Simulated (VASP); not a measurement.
Here is a VASP 6.6.1 calculation.

Contents of INCAR:

```
PREC = Accurate
ENCUT = 600
EDIFF = 1E-6
ISMEAR = 0
SIGMA = 0.02
LREAL = F
LASPH = T
NELM = 80
ALGO = Normal
ISIF = 3
LWAVE = F
LCHARG = F
METAGGA = R2SCAN
LMIXTAU = T
IBRION = 2
NSW = 40
EDIFFG = -0.02
KPAR = 2
```

KPOINTS

```
Automatic mesh
0
Gamma
  6 6 6
```

Contents of POSCAR:

```
NaMgF3
1.0
    3.9508390000      0.0000000000      0.0000000000
    0.0000000000      3.9508390000      0.0000000000
    0.0000000000      0.0000000000      3.9508390000
Mg Na F
1 1 3
Direct
    0.5000000000      0.5000000000      0.5000000000
    0.0000000000      0.0000000000      0.0000000000
    0.0000000000      0.5000000000      0.5000000000
    0.5000000000      0.0000000000      0.5000000000
    0.5000000000      0.5000000000      0.0000000000
```

Potentials or basis: VASP PAW PBE potentials, release 64 (Mg, Na_pv, F).

Command:

```sh
$ cat potpaw_PBE.64/Mg/POTCAR potpaw_PBE.64/Na_pv/POTCAR potpaw_PBE.64/F/POTCAR > POTCAR
$ mpirun -np 2 vasp_std > vasp.out
```

Problem. Estimate the relaxed cell.

Solution. a = 3.871 Å, b = 3.871 Å, c = 3.871 Å, α = 90.00°, β = 90.00°, γ = 90.00°.

Problem. What does it give for the space group after relaxing (to 0.05 Å)?

Solution. Pm-3m (No. 221).

Final structure:
```yaml
crystal:
  lattice:
    - [3.87087, 0.00000, 0.00000]
    - [0.00000, 3.87087, 0.00000]
    - [0.00000, 0.00000, 3.87087]
  atoms:
    - { symbol: Mg, position: [0.50000, 0.50000, 0.50000] }
    - { symbol: Na, position: [0.00000, 0.00000, 0.00000] }
    - { symbol: F, position: [0.00000, 0.50000, 0.50000] }
    - { symbol: F, position: [0.50000, 0.00000, 0.50000] }
    - { symbol: F, position: [0.50000, 0.50000, 0.00000] }
```

The r2SCAN cell relaxation behind this (5 atoms in its input) took 74 s of wall time on 2 MPI ranks of Intel Xeon Platinum 8488C (Sapphire Rapids). The host was shared with other jobs.
